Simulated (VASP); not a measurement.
## Mg on the Ga site in a supercell of GaN

How easily does Mg on the Ga site form in GaN? The host is relaxed first, then a supercell is run with and without the defect. The start is a cell from a database of measured crystal structures.

Calculated with VASP 6.6.1; PBEsol; plane waves and PAW (Ga, N), in the first sound run; inputs show where later runs differ.

**Measured values to reproduce.**

“Vacancy defect in bulk and at (10overline10) surface of GaN: A combined first-principles theoretical and experimental analysis” (2017, arxiv:1710.05670) quotes from earlier work for GaN, wurtzite (bulk w-GaN, literature): lattice constant a (a, Expt. column of Table I) 3.189 Å; lattice constant c (c, Expt. column of Table I) 5.186 Å.

For GaN, wurtzite (bulk crystal), “Thermoelectric Properties of GaN with Carrier Concentration Modulation: An Experimental and Theoretical Investigation” (2020, arxiv:2008.11387) quotes earlier work: band gap (direct gap at Gamma, literature experimental value) 3.4 eV [Rounded literature gap quoted in passing in the theory part; sample, method and …].

The database entry behind the starting cell differs from later determinations by our own check (about 0.3 % short, ideal inner coordinate), so it need not match the best structure at ambient conditions.

### Step 1. The host crystal

Symmetry: P6_3mc, No. 186, hexagonal system. The conventional cell has a = 3.180 Å, b = 3.180 Å, c = 5.166 Å, α = 90.00°, β = 90.00°, γ = 120.00°. Nearest to Ga lie 4 N at 1.94 to 1.95 Å. Nearest to N lie 4 Ga at 1.94 to 1.95 Å. Farther neighbours and most contacts between anions are not listed.

Structure file:

```cif
data_structure
_symmetry_space_group_name_H-M 'P 1'
_symmetry_Int_Tables_number 1
_cell_length_a 3.1800
_cell_length_b 3.1800
_cell_length_c 5.1660
_cell_angle_alpha 90.000
_cell_angle_beta 90.000
_cell_angle_gamma 120.000
_cell_volume 45.24
loop_
_atom_site_label
_atom_site_type_symbol
_atom_site_fract_x
_atom_site_fract_y
_atom_site_fract_z
_atom_site_occupancy
Ga1 Ga 0.66667 0.33333 0.50000 1
Ga2 Ga 0.33333 0.66667 0.00000 1
N3 N 0.66667 0.33333 0.87500 1
N4 N 0.33333 0.66667 0.37500 1
```

### Step 2. The host at zero pressure

The later steps need the crystal at this functional's own lattice; a raised cutoff keeps the stress reliable while the cell changes.

The input, INCAR:

```
SYSTEM = GaN
PREC = Accurate
ENCUT = 520
EDIFF = 1E-06
NELM = 120
ISMEAR = 0
SIGMA = 0.05
LREAL = .FALSE.
ALGO = Normal
GGA = PS
NBANDS = 14
LORBIT = 11
LWAVE = .FALSE.
LCHARG = .FALSE.
KPAR = 16
LASPH = .TRUE.
IBRION = 2
NSW = 40
ISIF = 3
EDIFFG = -0.02
POTIM = 0.4
```

The input, POSCAR:

```
GaN
1.0
    3.1800000000      0.0000000000      0.0000000000
   -1.5900000000      2.7539607840      0.0000000000
    0.0000000000      0.0000000000      5.1660000000
Ga N
2 2
Direct
    0.6666666667      0.3333333333      0.5000000000
    0.3333333333      0.6666666667      0.0000000000
    0.6666666667      0.3333333333      0.8750000000
    0.3333333333      0.6666666667      0.3750000000
```

The input, KPOINTS:

```
Automatic mesh
0
Gamma
7 7 4
0 0 0
```

The projector-augmented-wave data sets are Ga and N (PBE family, release 64).

Started as:

```console
> mpirun -np 16 vasp_std
```

What it wrote:

```text
[banner, memory and clock lines left out]
running   16 mpi-ranks, on    1 nodes
 distrk:  each k-point on    1 cores,   16 groups
 distr:  one band on    1 cores,    1 groups

 POSCAR found type information on POSCAR GaN
 POSCAR found :  2 types and       4 ions
|                                                                             |
|           W    W    AA    RRRRR   N    N  II  N    N   GGGG   !!!           |
|           W    W   A  A   R    R  NN   N  II  NN   N  G    G  !!!           |
|           W    W  A    A  R    R  N N  N  II  N N  N  G       !!!           |
|           W WW W  AAAAAA  RRRRR   N  N N  II  N  N N  G  GGG   !            |
|           WW  WW  A    A  R   R   N   NN  II  N   NN  G    G                |
|           W    W  A    A  R    R  N    N  II  N    N   GGGG   !!!           |
|                                                                             |
|     For optimal performance we recommend to set                             |
|       NCORE = 2 up to number-of-cores-per-socket                            |
|     NCORE specifies how many cores store one orbital (NPAR=cpu/NCORE).      |
|     This setting can greatly improve the performance of VASP for DFT.       |
|     The default, NCORE=1 might be grossly inefficient on modern             |
|     multi-core architectures or massively parallel machines. Do your        |
|     Unfortunately you need to use the default for GW and RPA                |
|     calculations (for HF NCORE is supported but not extensively tested      |
|     yet).                                                                   |
|                                                                             |

|                                                                             |
|               ----> ADVICE to this user running VASP <----                  |
|                                                                             |
|     You enforced a specific xc type in the INCAR file but a different       |
|     [... a line on the potential file left out ...]
|     I HOPE YOU KNOW WHAT YOU ARE DOING!                                     |
|                                                                             |

 LDA part: xc-table for (Slater+PW92), standard interpolation
 POSCAR, INCAR and KPOINTS ok, starting setup
 FFT: planning ... GRIDC
 FFT: planning ... GRID_SOFT
 FFT: planning ... GRID
 WAVECAR not read
 entering main loop
       N       E                     dE             d eps       ncg     rms          rms(c)
DAV:   1     0.552322933466E+02    0.55232E+02   -0.74683E+03   672   0.103E+03
DAV:   2    -0.257738716544E+02   -0.81006E+02   -0.74984E+02   936   0.205E+02
DAV:   3    -0.299186096179E+02   -0.41447E+01   -0.41205E+01   882   0.495E+01
DAV:   4    -0.299500149214E+02   -0.31405E-01   -0.31393E-01   738   0.481E+00
DAV:   5    -0.299503351735E+02   -0.32025E-03   -0.32018E-03   846   0.446E-01    0.129E+01
DAV:   6    -0.262364219041E+02    0.37139E+01   -0.98909E+00   792   0.234E+01    0.538E+00
DAV:   7    -0.261703805443E+02    0.66041E-01   -0.64404E-01   696   0.589E+00    0.309E+00
DAV:   8    -0.260987315761E+02    0.71649E-01   -0.66675E-02   768   0.225E+00    0.388E-01
DAV:   9    -0.260948638137E+02    0.38678E-02   -0.84975E-03   870   0.743E-01    0.157E-01
DAV:  10    -0.260951082029E+02   -0.24439E-03   -0.94181E-04   684   0.217E-01    0.420E-02
DAV:  11    -0.260950958961E+02    0.12307E-04   -0.26865E-05   918   0.430E-02    0.164E-02
DAV:  12    -0.260950957065E+02    0.18958E-06   -0.55431E-06   720   0.185E-02
   1 F= -.26095096E+02 E0= -.26095096E+02  d E =-.260951E+02
 curvature:   0.00 expect dE= 0.000E+00 dE for cont linesearch  0.000E+00
 trial: gam= 0.00000 g(F)=  0.439E-02 g(S)=  0.151E+00 ort = 0.000E+00 (trialstep = 0.100E+01)
 search vector abs. value=  0.155E+00
 bond charge predicted
       N       E                     dE             d eps       ncg     rms          rms(c)
DAV:   1    -0.263106720394E+02   -0.21558E+00   -0.40984E+00   678   0.169E+01    0.309E+00
DAV:   2    -0.261210507899E+02    0.18962E+00   -0.53513E-01   690   0.574E+00    0.778E-01
DAV:   3    -0.261177305413E+02    0.33202E-02   -0.33565E-02   756   0.143E+00    0.380E-01
DAV:   4    -0.261148643607E+02    0.28662E-02   -0.20134E-03   762   0.372E-01    0.113E-01
DAV:   5    -0.261145698157E+02    0.29455E-03   -0.59290E-04   810   0.184E-01    0.532E-02
DAV:   6    -0.261145614273E+02    0.83884E-05   -0.49305E-05   726   0.570E-02    0.132E-02
DAV:   7    -0.261145581142E+02    0.33131E-05   -0.10040E-05   804   0.227E-02    0.290E-03
DAV:   8    -0.261145581501E+02   -0.35860E-07   -0.48158E-07   378   0.591E-03
   2 F= -.26114558E+02 E0= -.26114558E+02  d E =-.194624E-01
 trial-energy change:   -0.019462  1 .order   -0.023769   -0.155349    0.107811
 step:   0.5662(harm=  0.5903)  dis= 0.00369  next Energy=   -26.138294 (dE=-0.432E-01)
 bond charge predicted
       N       E                     dE             d eps       ncg     rms          rms(c)
DAV:   1    -0.261741491983E+02   -0.59591E-01   -0.78537E-01   678   0.756E+00    0.133E+00
DAV:   2    -0.261391301569E+02    0.35019E-01   -0.94966E-02   690   0.243E+00    0.350E-01
DAV:   3    -0.261384822718E+02    0.64789E-03   -0.67223E-03   768   0.637E-01    0.159E-01
DAV:   4    -0.261379974990E+02    0.48477E-03   -0.33660E-04   762   0.157E-01    0.567E-02
DAV:   5    -0.261379340346E+02    0.63464E-04   -0.11523E-04   786   0.797E-02    0.260E-02
DAV:   6    -0.261379343792E+02   -0.34453E-06   -0.66328E-06   762   0.222E-02
   3 F= -.26137934E+02 E0= -.26137934E+02  d E =-.428387E-01
 curvature:  -0.29 expect dE=-0.440E-04 dE for cont linesearch -0.408E-06
 trial: gam=-0.00203 g(F)=  0.404E-04 g(S)=  0.109E-03 ort = 0.464E-03 (trialstep = 0.913E+00)
 search vector abs. value=  0.148E-03
 reached required accuracy - stopping structural energy minimisation
```

The job ended after 7.8 s (16 MPI ranks of AMD EPYC 9R45, shared host; peak memory 2.8 GiB; 78 s of CPU time).

The logs omit lines about the potential files and the build; timing stands in the text.

OUTCAR, selected parts (step 2):

```text
ion  position               nearest neighbor table
   1  0.667  0.333  0.500-   3 1.94   4 1.95   4 1.95   4 1.95   2 3.17   2 3.17   2 3.17   2 3.17
                             2 3.17   2 3.17
   2  0.333  0.667  0.000-   4 1.94   3 1.95   3 1.95   3 1.95   1 3.17   1 3.17   1 3.17   1 3.17
                             1 3.17   1 3.17
   3  0.667  0.333  0.875-   1 1.94   2 1.95   2 1.95   2 1.95
   4  0.333  0.667  0.375-   2 1.94   1 1.95   1 1.95   1 1.95

  LATTYP: Found a hexagonal cell.
 ALAT       =     3.1800000000
 C/A-ratio  =     1.6245283019

 Subroutine GETGRP returns: Found 12 space group operations
 (whereof  6 operations were pure point group operations)

The static configuration has the point symmetry C_3v.
 The point group associated with its full space group is C_6v.

 Found     24 irreducible k-points:

   k-points           NKPTS =     24   k-points in BZ     NKDIM =     24   number of bands    NBANDS=     14

   dimension x,y,z NGX =    24 NGY =   24 NGZ =   40
   dimension x,y,z NGXF=    48 NGYF=   48 NGZF=   80

   ENCUT  =  520.0 eV  38.22 Ry    6.18 a.u.   5.91  5.91  9.61*2*pi/ulx,y,z

   NELECT =      16.0000    total number of electrons

 k-points in reciprocal lattice and weights: Automatic mesh
   0.00000000  0.00000000  0.00000000       0.005
   0.14285714  0.00000000  0.00000000       0.031
   0.28571429 -0.00000000  0.00000000       0.031
   0.42857143  0.00000000  0.00000000       0.031
   0.14285714  0.14285714  0.00000000       0.031
   0.28571429  0.14285714  0.00000000       0.061
   0.42857143  0.14285714  0.00000000       0.031
   0.28571429  0.28571429  0.00000000       0.031
   0.00000000  0.00000000  0.25000000       0.010
[...]
0.42857143  0.14285714  0.50000000       0.031
   0.28571429  0.28571429  0.50000000       0.031

 average (electrostatic) potential at core
       1 -12.8739       2 -12.8739       3 -64.5902       4 -64.5902

 E-fermi :   2.8554

 k-point     1 :       0.0000    0.0000    0.0000
  band No.  band energies     occupation
    ...
      4       1.6243      2.00000
      5       1.6243      2.00000
      6       2.5818      2.00000
      7       2.6219      2.00000
      8       2.6219      2.00000
      9       4.3773      0.00000
     10       6.7336      0.00000
     11      11.6160      0.00000
     12      12.3772      0.00000
     13      12.3772      0.00000
    ...

 k-point     2 :       0.1429    0.0000    0.0000
  band No.  band energies     occupation
    ...
      4       0.2972      2.00000
      5       1.1780      2.00000
      6       1.2440      2.00000
      7       2.3823      2.00000
      8       2.4488      2.00000
      9       5.6549      0.00000
     10       7.7850      0.00000
     11      10.8993      0.00000
     12      11.5014      0.00000
     13      12.8341      0.00000
    ...

 k-point     3 :       0.2857   -0.0000    0.0000
  band No.  band energies     occupation
    ...
      4      -1.7822      2.00000
      5      -0.7559      2.00000
      6       0.5381      2.00000
      7       1.7162      2.00000
      8       2.0359      2.00000
      9       7.0538      0.00000
     10       8.3696      0.00000
     11       9.5865      0.00000
     12      10.9202      0.00000
     13      12.6181      0.00000
    ...

  Total        0.0508715      0.0508715     -0.0783173      0.0000000      0.0000000      0.0000000
  in kB        1.7362137      1.7362137     -2.6729203      0.0000000      0.0000000      0.0000000
  external PRESSURE =       0.2665024 kB  Pullay stress =       0.0000000 kB

  energy-cutoff  :      520.00
  volume of cell :       46.94
      direct lattice vectors                 reciprocal lattice vectors
     3.216128009  0.000000000  0.000000000     0.310932897  0.179517192  0.000000000
    -1.608064004  2.785248557  0.000000000     0.000000000  0.359034384  0.000000000
    -0.000000000 -0.000000000  5.240646067     0.000000000  0.000000000  0.190816168

 POSITION                                       TOTAL-FORCE (eV/Angst)
 -----------------------------------------------------------------------------------
      1.60806      0.92842      2.61651         0.000000      0.000000     -0.016177
     -0.00000      1.85683      5.23683         0.000000      0.000000     -0.016177
      1.60806      0.92842      4.58938        -0.000000     -0.000000      0.016177
     -0.00000      1.85683      1.96905        -0.000000     -0.000000      0.016177
 -----------------------------------------------------------------------------------
    total drift:                               -0.000000      0.000000     -0.000286

  FREE ENERGIE OF THE ION-ELECTRON SYSTEM (eV)
  ---------------------------------------------------
  free  energy   TOTEN  =       -26.1379343792 eV

  energy  without entropy=      -26.1379343792  energy(sigma->0) =      -26.13793438

 reached required accuracy - stopping structural energy minimisation

 total charge
# of ion       s       p       d       tot
------------------------------------------
    1        1.017   1.405   0.374   2.796
    2        1.017   1.405   0.374   2.796
    3        1.222   2.483   0.000   3.704
    4        1.222   2.483   0.000   3.704
--------------------------------------------------
tot          4.477   7.776   0.749  13.001

[... 3 further parts left out ...]
```

The gap is read on the k-mesh alone, so it is an upper bound where the band edges lie off the mesh. The PAW data sets were made with PBE, which is usual practice but a small mismatch for other functionals. The data set Ga keeps the semicore shell frozen, which is cheaper and a little less accurate. The run keeps the 12 symmetry operations of its start, so it cannot find a distortion of lower symmetry.

Step by step:

```csv
step,energy less that of the first step (eV),largest force (eV/Å),pressure (GPa),volume (Å³)
1,0.0000,0.1687,8.03,45.24
2,-0.0195,0.0676,-5.27,48.28
3,-0.0428,0.0162,0.03,46.94
```

```csv
"conventional cell, symmetrised",before,after,change
a (Å),3.180,3.216,+1.1 %
b (Å),3.180,3.216,+1.1 %
c (Å),5.166,5.241,+1.4 %
volume (Å³/atom),11.31,11.74,+3.8 %
```

Final coordinates:

```xyz
4
Lattice="3.2161 0.0000 0.0000 -1.6081 2.7852 0.0000 0.0000 0.0000 5.2406" Properties=species:S:1:pos:R:3 pbc="T T T"
Ga    1.6081    0.9284    2.6165
Ga    0.0000    1.8568   -0.0038
N     1.6081    0.9284    4.5894
N     0.0000    1.8568    1.9691
```

A gap read on the k-mesh alone can miss the band edges.

This step gave:

| Quantity | Value |
| --- | --- |
| electronic cycles | 26 |
| electrons | 16 |
| free energy (TOTEN) | -26.14 eV |
| Fermi energy | 2.855 eV |
| labelled metallic, from the levels on this mesh | no |
| gap on the k-mesh | 1.755 eV |
| least direct gap on the k-mesh | 1.755 eV |

The run ended after 3 ionic steps, 0.043 eV below its first step, once forces and stress met EDIFFG = -0.02.

(Continued in part 2 of 7.)

[Lines on the potential files, build, host, timing and source positions are cut from VASP's logs without a mark.]

[Logs are printed without paths, hosts, clocks, repeated set-up lines and the standing remarks that a program may print on its own settings, such as how far it seeks lower states.]

[Hosts, paths, dates, database ids (printed as entryN), source tags and the programs' standing remarks are cut or masked in the printed files.]

[In band tables of VASP the shares of atoms and orbitals are scaled to a sum of 1 inside the atoms' spheres.]

[Runs that stopped without an error message from VASP are left out.]
